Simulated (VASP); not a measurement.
# SrCa (P-6m2) in VASP: a series of runs

The runs below take SrCa through single point, with PBEsol.

All numbers are computed with VASP 6.6.1; they aren't measurements. Logs are shortened: lines on timing, memory, paths and dates and some standing lists are left out, and cuts for length are marked.

### Step 1. Starting point

The structure is hexagonal, space group P-6m2 (No. 187). The conventional cell has a = 4.044 Å, b = 4.044 Å, c = 6.650 Å, α = 90.00°, β = 90.00°, γ = 120.00°. Sr (site symmetry -6m2) is surrounded by 6 Sr at 4.04 Å and 6 Ca at 4.06 Å. Ca (site symmetry -6m2) is surrounded by 6 Ca at 4.04 Å and 6 Sr at 4.06 Å.

The cell comes from a database or a generator and needn't be the stable form of this composition.

### Step 2. Single point, PBEsol

Input file INCAR:

```
  PREC = Accurate
  ENCUT = 520
  EDIFF = 1E-7
  ISMEAR = 1
  SIGMA = 0.1
  LREAL = F
  LASPH = T
  NELM = 60
  ALGO = Normal
  ISIF = 2
  LWAVE = F
  LCHARG = T
  GGA = PS
  LELF = T
  LVHAR = T
  NBANDS = 17
```

Input file KPOINTS:

```
regular mesh
0
Gamma
  8 8 5
```

Input file POSCAR:

```
SrCa
1.0
    4.0440625569      0.0000000000      0.0000000000
   -2.0220312784      3.5022603373      0.0000000000
    0.0000000000      0.0000000000      6.6501602976
Sr Ca
1 1
Direct
    0.6666666667      0.3333333333      0.5000000000
    0.0000000000      0.0000000000      0.0000000000
```

Potentials or basis: VASP PAW PBE potentials, release 64 (Sr_sv, Ca_sv).

Command:

```bash
$ cat potpaw_PBE.64/Sr_sv/POTCAR potpaw_PBE.64/Ca_sv/POTCAR > POTCAR
$ mpirun -np 1 vasp_std > vasp.out
```

OUTCAR:

```text
PREC = Accurate
   ENCUT = 520
   EDIFF = 1E-7
   ISMEAR = 1
   LREAL = F
   LASPH = T
   NELM = 60
   ISIF = 2
   GGA = PS

 ion  position               nearest neighbor table
   1  0.667  0.333  0.500-   2 4.06   2 4.06   2 4.06   2 4.06   2 4.06   2 4.06
   2  0.000  0.000  0.000-   1 4.06   1 4.06   1 4.06   1 4.06   1 4.06   1 4.06

  LATTYP: Found a hexagonal cell.
 ALAT       =     4.0440625569
 C/A-ratio  =     1.6444256744

  Lattice vectors:

 A1 = (   4.0440625569,   0.0000000000,   0.0000000000)
 A2 = (  -2.0220312784,   3.5022603373,   0.0000000000)
 A3 = (   0.0000000000,   0.0000000000,   6.6501602976)

Analysis of symmetry for initial positions (statically):
=====================================================================
 Subroutine PRICEL returns:
 Original cell was already a primitive cell.

 Routine SETGRP: Setting up the symmetry group for a
 hexagonal supercell.

 Subroutine GETGRP returns: Found 12 space group operations
 (whereof 12 operations were pure point group operations)
 out of a pool of 24 trial point group operations.

The static configuration has the point symmetry D_3h.

Analysis of symmetry for dynamics (positions and initial velocities):
=====================================================================
 Subroutine PRICEL returns:
 Original cell was already a primitive cell.

 Routine SETGRP: Setting up the symmetry group for a
 hexagonal supercell.

 Subroutine GETGRP returns: Found 12 space group operations
 (whereof 12 operations were pure point group operations)
 out of a pool of 24 trial point group operations.

The dynamic configuration has the point symmetry D_3h.

 Subroutine INISYM returns: Found 12 space group operations
 (whereof 12 operations are pure point group operations),
 and found     1 'primitive' translations

----------------------------------------------------------------------------------------

                                     Primitive cell

  volume of cell :      94.1886

  direct lattice vectors                    reciprocal lattice vectors
     4.044062557  0.000000000  0.000000000     0.247276096  0.142764944  0.000000000
    -2.022031278  3.502260337  0.000000000     0.000000000  0.285529887  0.000000000
     0.000000000  0.000000000  6.650160298     0.000000000  0.000000000  0.150372315

  length of vectors
     4.044062557  4.044062062  6.650160298     0.285529853  0.285529887  0.150372315

  position of ions in fractional coordinates (direct lattice)
     0.666666667  0.333333333  0.500000000
     0.000000000  0.000000000  0.000000000

  ion indices of the primitive-cell ions
   primitive index   ion index
                 1           1
                 2           2

----------------------------------------------------------------------------------------

 KPOINTS: regular mesh

Automatic generation of k-mesh.
 Grid dimensions read from file:
 generate k-points for:    8    8    5

 Generating k-lattice:

  Cartesian coordinates                     Fractional coordinates (reciprocal lattice)
     0.030909512  0.017845618  0.000000000     0.125000000  0.000000000  0.000000000
     0.000000000  0.035691236  0.000000000     0.000000000  0.125000000  0.000000000
     0.000000000  0.000000000  0.030074463     0.000000000  0.000000000  0.200000000

  Length of vectors
     0.035691232  0.035691236  0.030074463

  Shift w.r.t. Gamma in fractional coordinates (k-lattice)
     0.000000000  0.000000000  0.000000000

 Subroutine IBZKPT returns following result:
 ===========================================

 Found     30 irreducible k-points:

 Following reciprocal coordinates:
            Coordinates               Weight
  0.000000  0.000000  0.000000      1.000000
  0.125000 -0.000000  0.000000      6.000000
  0.250000 -0.000000  0.000000      6.000000
  0.375000  0.000000  0.000000      6.000000
  0.500000 -0.000000  0.000000      3.000000
  0.125000  0.125000  0.000000      6.000000
[... 16 lines left out ...]
  0.250000 -0.000000  0.400000     12.000000
  0.375000  0.000000  0.400000     12.000000
 [... further k-points ...]
   k-points           NKPTS =     30   k-points in BZ     NKDIM =     30   number of bands    NBANDS=     17
   number of dos      NEDOS =    301   number of ions     NIONS =      2
   total plane-waves  NPLWV =  45000
   dimension x,y,z NGX =    30 NGY =   30 NGZ =   50
   dimension x,y,z NGXF=    60 NGYF=   60 NGZF=  100
   ions per type =               1   1
   NGX,Y,Z   is equivalent  to a cutoff of  12.33, 12.33, 12.50 a.u.
   NGXF,Y,Z  is equivalent  to a cutoff of  24.67, 24.67, 25.00 a.u.
 SYSTEM =  unknown system
   PREC   = accura    normal or accurate (medium, high low for compatibility)
   ISTART =      0    job   : 0-new  1-cont  2-samecut
   ICHARG =      2    charge: 1-file 2-atom 10-const
   ISPIN  =      1    spin polarized calculation?
   LNONCOLLINEAR =      F non collinear calculations
   LSORBIT =      F    spin-orbit coupling
   LASPH  =      T    aspherical Exc in radial PAW
   ENCUT  =  520.0 eV  38.22 Ry    6.18 a.u.   7.52  7.52 12.36*2*pi/ulx,y,z
   NELM   =     60;   NELMIN=  2; NELMDL= -5     # of ELM steps
   EDIFF  = 0.1E-06   stopping-criterion for ELM
   LREAL  =      F    real-space projection
   EDIFFG = 0.1E-05   stopping-criterion for IOM
   NSW    =      0    number of steps for IOM
   IBRION =     -1    ionic relax: 0-MD 1-quasi-New 2-CG
   NFREE  =      0    steps in history (QN), initial steepest desc. (CG)
   ISIF   =      2    stress and relaxation
   ISYM   =      2    0-nonsym 1-usesym 2-fastsym
   POTIM  = 0.5000    time-step for ionic-motion
   TEBEG  =    0.0;   TEEND  =   0.0 temperature during run
   PSTRESS=    0.0 pullay stress
   NELECT =      20.0000    total number of electrons
   NUPDOWN=      -1.0000    fix difference up-down
   EMIN   =  10.00;   EMAX   =-10.00  energy-range for DOS
   EFERMI =   0.00;   METHOD = LEGACY
   ISMEAR =     1;   SIGMA  =   0.10  broadening in eV -4-tet -1-fermi 0-gaus
   EFERMI_NEDOS =   21; number of points for ismear=-14 and -15
   IALGO  =     38    algorithm
   IMIX   =      4    mixing-type and parameters
     AMIX     =   0.40;   BMIX     =  1.00
     AMIX_MAG =   1.60;   BMIX_MAG =  1.00
  volume/ion in A,a.u.               =      47.09       317.81
  Fermi-wavevector in a.u.,A,eV,Ry     =   0.976679  1.845656 12.978633  0.953903
  Thomas-Fermi vector in A             =   2.107317
   LORBIT       =      0    0 simple, 1 ext, 2 COOP (PROOUT), +10 PAW based schemes
   GGA     = PS    functional components
   LHFCALC =     F    Hartree Fock is set to
   AEXX    =    0.0000 exact exchange contribution
   IVDW    =     0    specifies the selected vdW correction
   LEPSILON=     F    determine dielectric tensor
   LRPA    =     F    only Hartree local field effects (RPA)
 non-spin polarized calculation
 Methfessel and Paxton  Order N= 1 SIGMA  =   0.10
  energy-cutoff  :      520.00
  volume of cell :       94.19
 maximum number of plane-waves:      2563
   NGX = 15   NGY = 15   NGZ = 25

 number of electron      20.0000001 magnetization

 Free energy of the ion-electron system (eV)
  ---------------------------------------------------
  ext. energy  EPLUGINS =         0.00000000
  ---------------------------------------------------
  free energy    TOTEN  =        -3.92689384 eV

  energy without entropy =       -3.92736459  energy(sigma->0) =       -3.92705076

 E-fermi :   1.8069     XC(G=0):  -7.7021

 val. band max:        1.7615254208   @ k =   0.0000   0.0000   0.0000
 cond. band min:       1.8089757124   @ k =   0.2500   0.1250   0.0000
 fundamental gap:      0.0474502916
 Fermi energy:         1.8068875050

 k-point     1 :       0.0000    0.0000    0.0000
  band No.  band energies     occupation
      1     -40.2967      2.00000
      2     -34.4794      2.00000
      3     -21.3570      2.00000
      4     -21.3131      2.00000
      5     -21.3131      2.00000
      6     -16.4883      2.00000
[... 9 lines left out ...]
     16       4.5475      0.00000
     17       4.7193      0.00000

 k-point     2 :       0.1250   -0.0000    0.0000
  band No.  band energies     occupation
      1     -40.2959      2.00000
      2     -34.4765      2.00000
      3     -21.3554      2.00000
      4     -21.3239      2.00000
      5     -21.3157      2.00000
      6     -16.4828      2.00000
[... 9 lines left out ...]
     16       4.4810      0.00000
     17       4.5820      0.00000

 k-point     3 :       0.2500   -0.0000    0.0000
  band No.  band energies     occupation
      1     -40.2939      2.00000
      2     -34.4695      2.00000
      3     -21.3517      2.00000
      4     -21.3498      2.00000
      5     -21.3221      2.00000
      6     -16.5135      2.00000
[... 9 lines left out ...]
     16       4.6072      0.00000
     17       4.7404      0.00000

 k-point     4 :       0.3750    0.0000    0.0000
  band No.  band energies     occupation
      1     -40.2919      2.00000
      2     -34.4625      2.00000
      3     -21.3756      2.00000
      4     -21.3479      2.00000
      5     -21.3284      2.00000
      6     -16.6054      2.00000
[... 9 lines left out ...]
     16       5.2057      0.00000
     17       5.3115      0.00000
[... 343 lines left out ...]
      1     -40.2959      2.00000
      2     -34.4766      2.00000
      3     -21.3547      2.00000
      4     -21.3239      2.00000
      5     -21.3157      2.00000
      6     -16.4856      2.00000
[... 9 lines left out ...]
     16       4.3056      0.00000
     17       5.2456      0.00000

 k-point    23 :       0.2500   -0.0000    0.4000
  band No.  band energies     occupation
      1     -40.2939      2.00000
      2     -34.4695      2.00000
      3     -21.3513      2.00000
      4     -21.3499      2.00000
      5     -21.3220      2.00000
      6     -16.5131      2.00000
[... 9 lines left out ...]
     16       4.5176      0.00000
     17       5.3200      0.00000

 k-point    24 :       0.3750    0.0000    0.4000
  band No.  band energies     occupation
      1     -40.2919      2.00000
      2     -34.4625      2.00000
      3     -21.3758      2.00000
      4     -21.3479      2.00000
      5     -21.3284      2.00000
      6     -16.6047      2.00000
[... 9 lines left out ...]
     16       4.9477      0.00000
     17       5.5417      0.00000

 [... further k-points ...]

------------------------ aborting loop because EDIFF is reached ----------------------------------------

  FORCE on cell =-STRESS in cart. coord.  units (eV):
  Direction    XX          YY          ZZ          XY          YZ          ZX
  --------------------------------------------------------------------------------------
  -------------------------------------------------------------------------------------
  Total       -0.1248819     -0.1248819     -0.0407878     -0.0000000      0.0000000      0.0000000
  in kB       -2.1242800     -2.1242793     -0.6938127     -0.0000000      0.0000000      0.0000000
  external PRESSURE =      -1.6474574 kB  Pullay stress =       0.0000000 kB

 VOLUME and BASIS-vectors are now :
 -----------------------------------------------------------------------------
  energy-cutoff  :      520.00
  volume of cell :       94.19
      direct lattice vectors                 reciprocal lattice vectors
     4.044062557  0.000000000  0.000000000     0.247276096  0.142764944  0.000000000
    -2.022031278  3.502260337  0.000000000     0.000000000  0.285529887  0.000000000
     0.000000000  0.000000000  6.650160298     0.000000000  0.000000000  0.150372315

 POSITION                                       TOTAL-FORCE (eV/Angst)
 -----------------------------------------------------------------------------------
      2.02203      1.16742      3.32508        -0.000000     -0.000000      0.000000
      0.00000      0.00000      0.00000         0.000000      0.000000      0.000000
 -----------------------------------------------------------------------------------
    total drift:                               -0.000000      0.000001      0.000000

  FREE ENERGIE OF THE ION-ELECTRON SYSTEM (eV)
  ---------------------------------------------------
  free  energy   TOTEN  =        -3.9268938435 eV

  energy  without entropy=       -3.9273645872  energy(sigma->0) =       -3.92705076
```

Run time: 31 s. Hardware: 1 thread of Intel Xeon Platinum 8488C (Sapphire Rapids), shared host; peak memory 0.23 GiB.

Results:

```yaml
Free_energy: -3.9269 eV
Pressure: -0.2 GPa
Band_gap_on_the_k_mesh: none (metal or under the smearing width)
```

Stress tensor (GPa, compression positive):
```
-0.21  0.00  0.00
 0.00 -0.21  0.00
 0.00  0.00 -0.07
```

Levels at points of the mesh, in eV from the Fermi level:
| k point | band 7 | band 8 | band 9 | band 10 | band 11 | band 12 | band 13 | band 14 |
| --- | --- | --- | --- | --- | --- | --- | --- | --- |
| (0.00, 0.00, 0.00) | -18.19 | -18.19 | -3.91 | -1.16 | -0.05 | 2.19 | 2.19 | 2.20 |
| (0.50, 0.00, 0.00) | -18.26 | -18.25 | -1.17 | -0.58 | 0.06 | 0.24 | 1.33 | 1.90 |

Caveat: the PAW data sets were made with another functional, which shifts forces and pressure a little.

### Step 3. Single point, PBEsol

This run uses another cell than the first one, of 48.10 Å³/atom, 1.021 times its volume.

Input file INCAR:

```
PREC = Accurate
ENCUT = 520
EDIFF = 1E-7
ISMEAR = 1
SIGMA = 0.1
LREAL = F
LASPH = T
NELM = 100
ALGO = Normal
ISIF = 2
LWAVE = F
LCHARG = F
GGA = PS
NBANDS = 17
```

KPOINTS is that of step 2.

Input file POSCAR:

```
SrCa
1.0
    4.0725428090      0.0000000000      0.0000000000
   -2.0362714045      3.5269249551      0.0000000000
    0.0000000000      0.0000000000      6.6969939554
Sr Ca
1 1
Direct
    0.6666666667      0.3333333333      0.5000000000
    0.0000000000      0.0000000000      0.0000000000
```

Potentials or basis: VASP PAW PBE potentials, release 64 (Sr_sv, Ca_sv).

Command:

```bash
$ cat potpaw_PBE.64/Sr_sv/POTCAR potpaw_PBE.64/Ca_sv/POTCAR > POTCAR
$ mpirun -np 1 vasp_std > vasp.out
```

Wall time 30 s (1 thread of Intel Xeon Platinum 8488C (Sapphire Rapids), shared host); peak memory 0.23 GiB.

The run converged. Its results:

* Free energy: -3.9232 eV
* Pressure: -0.5 GPa
* Band gap on the k mesh: none (metal or under the smearing width)

Stress tensor (GPa, compression positive):
```
-0.50  0.00  0.00
 0.00 -0.50  0.00
 0.00  0.00 -0.36
```

Levels at points of the mesh, in eV from the Fermi level:
```tsv
k point	band 6	band 7	band 8	band 9	band 10	band 11	band 12	band 13	band 14	band 15
(0.00, 0.00, 0.00)	-18.33	-18.23	-18.23	-3.88	-1.16	-0.07	2.16	2.16	2.17	2.71
(0.50, 0.00, 0.00)	-18.48	-18.30	-18.29	-1.17	-0.59	0.08	0.25	1.31	1.86	2.12
```

Caveat: the PAW data sets were made with another functional, which shifts forces and pressure a little.

### Step 4. Single point, PBEsol

This run uses another cell than the first one, of 49.10 Å³/atom, 1.043 times its volume.

Input file INCAR:

```
SYSTEM = SrCa
PREC = Accurate
ENCUT = 520
EDIFF = 1E-6
ISMEAR = 1
SIGMA = 0.1
LREAL = .FALSE.
LASPH = .TRUE.
NELM = 100
ALGO = Normal
ISIF = 2
LWAVE = .FALSE.
LCHARG = .FALSE.
GGA = PS
NBANDS = 17
```

Input file KPOINTS:

```
regular mesh
0
G
  8 8 5
  0 0 0
```

Input file POSCAR:

```
SrCa
1.0
    4.1006301987      0.0000000000      0.0000000000
   -2.0503150994      3.5512493441      0.0000000000
    0.0000000000      0.0000000000      6.7431815802
Sr Ca
1 1
Direct
    0.6666666667      0.3333333333      0.5000000000
    0.0000000000      0.0000000000      0.0000000000
```

Command:

```bash
$ cat potpaw_PBE.64/Sr_sv/POTCAR potpaw_PBE.64/Ca_sv/POTCAR > POTCAR
$ mpirun -np 1 vasp_std > vasp.out
```

Wall time 28 s (1 thread of Intel Xeon Platinum 8488C (Sapphire Rapids), shared host); peak memory 0.22 GiB.

It converged, with:

```
Free energy            : -3.9161 eV
Pressure               : -0.7 GPa
Band gap on the k mesh : none (metal or under the smearing width)
```

Stress tensor (GPa, compression positive):
```
-0.76  0.00  0.00
 0.00 -0.76  0.00
 0.00  0.00 -0.64
```

Levels at points of the mesh, in eV from the Fermi level:
```tsv
k point	band 7	band 8	band 9	band 10	band 11	band 12	band 13	band 14
(0.00, 0.00, 0.00)	-18.28	-18.28	-3.85	-1.15	-0.09	2.13	2.13	2.14
(0.50, 0.00, 0.00)	-18.34	-18.34	-1.17	-0.60	0.09	0.26	1.29	1.83
```

Caveat: the PAW data sets were made with another functional, which shifts forces and pressure a little.

### Step 5. Single point, PBEsol

This run uses another cell than the first one, of 50.10 Å³/atom, 1.064 times its volume.

Input file INCAR:

```
SYSTEM = SrCa
  ALGO = Normal
  EDIFF = 1E-6
  ENCUT = 520
  GGA = PS
  ISIF = 2
  ISMEAR = 1
  LASPH = .True.
  LCHARG = .False.
  LREAL = .False.
  LWAVE = .False.
  NBANDS = 17
  NELM = 100
  PREC = Accurate
  SIGMA = 0.1
```

Input file KPOINTS:

```
k-points
0
Gamma
  8 8 5
  0 0 0
```

Input file POSCAR:

```
SrCa
1.0
    4.1283380000      0.0000000000      0.0000000000
   -2.0641690000      3.5752450000      0.0000000000
    0.0000000000      0.0000000000      6.7887450000
Sr Ca
1 1
Direct
    0.6666666667      0.3333333333      0.5000000000
    0.0000000000      0.0000000000      0.0000000000
```

Command:

```bash
$ cat potpaw_PBE.64/Sr_sv/POTCAR potpaw_PBE.64/Ca_sv/POTCAR > POTCAR
$ mpirun -np 1 vasp_std > vasp.out
```

Wall time 26 s (1 thread of Intel Xeon Platinum 8488C (Sapphire Rapids), shared host); peak memory 0.24 GiB.

The run converged. Its results:

| Quantity | Value |
| --- | --- |
| Free energy | -3.9058 eV |
| Pressure | -1.0 GPa |
| Band gap on the k mesh | none (metal or under the smearing width) |

Stress tensor (GPa, compression positive):
```
-0.99  0.00  0.00
 0.00 -0.99  0.00
 0.00  0.00 -0.90
```

Levels at points of the mesh, in eV from the Fermi level:
| k point | band 6 | band 7 | band 8 | band 9 | band 10 | band 11 | band 12 | band 13 | band 14 | band 15 |
| --- | --- | --- | --- | --- | --- | --- | --- | --- | --- | --- |
| (0.00, 0.00, 0.00) | -18.41 | -18.33 | -18.33 | -3.81 | -1.14 | -0.11 | 2.10 | 2.10 | 2.12 | 2.65 |
| (0.50, 0.00, 0.00) | -18.54 | -18.38 | -18.38 | -1.16 | -0.61 | 0.11 | 0.26 | 1.26 | 1.80 | 2.07 |

Caveat: the PAW data sets were made with another functional, which shifts forces and pressure a little.

### Step 6. Summary

| cell | gap on the mesh (eV) | pressure (GPa) |
| --- | --- | --- |
| P-6m2, 47.09 Å³/atom | none | -0.2 |
| P-6m2, 48.1 Å³/atom | none | -0.5 |
| P-6m2, 49.1 Å³/atom | none | -0.7 |
| P-6m2, 50.1 Å³/atom | none | -1.0 |

Alike in all rows: task single point; level PBEsol; potentials or basis VASP PAW PBE potentials, release 64 (Sr_sv, Ca_sv); no spin polarisation; k mesh 8 × 8 × 5; cutoff (eV) 520; smearing methfessel-paxton 0.1 eV.

Every run on the cell as given and a fine mesh finds a metal.

Caveats: the PAW data sets were made with another functional, which shifts forces and pressure a little.

Total energies depend on the potentials used, so only differences within one code and one set of settings carry meaning.
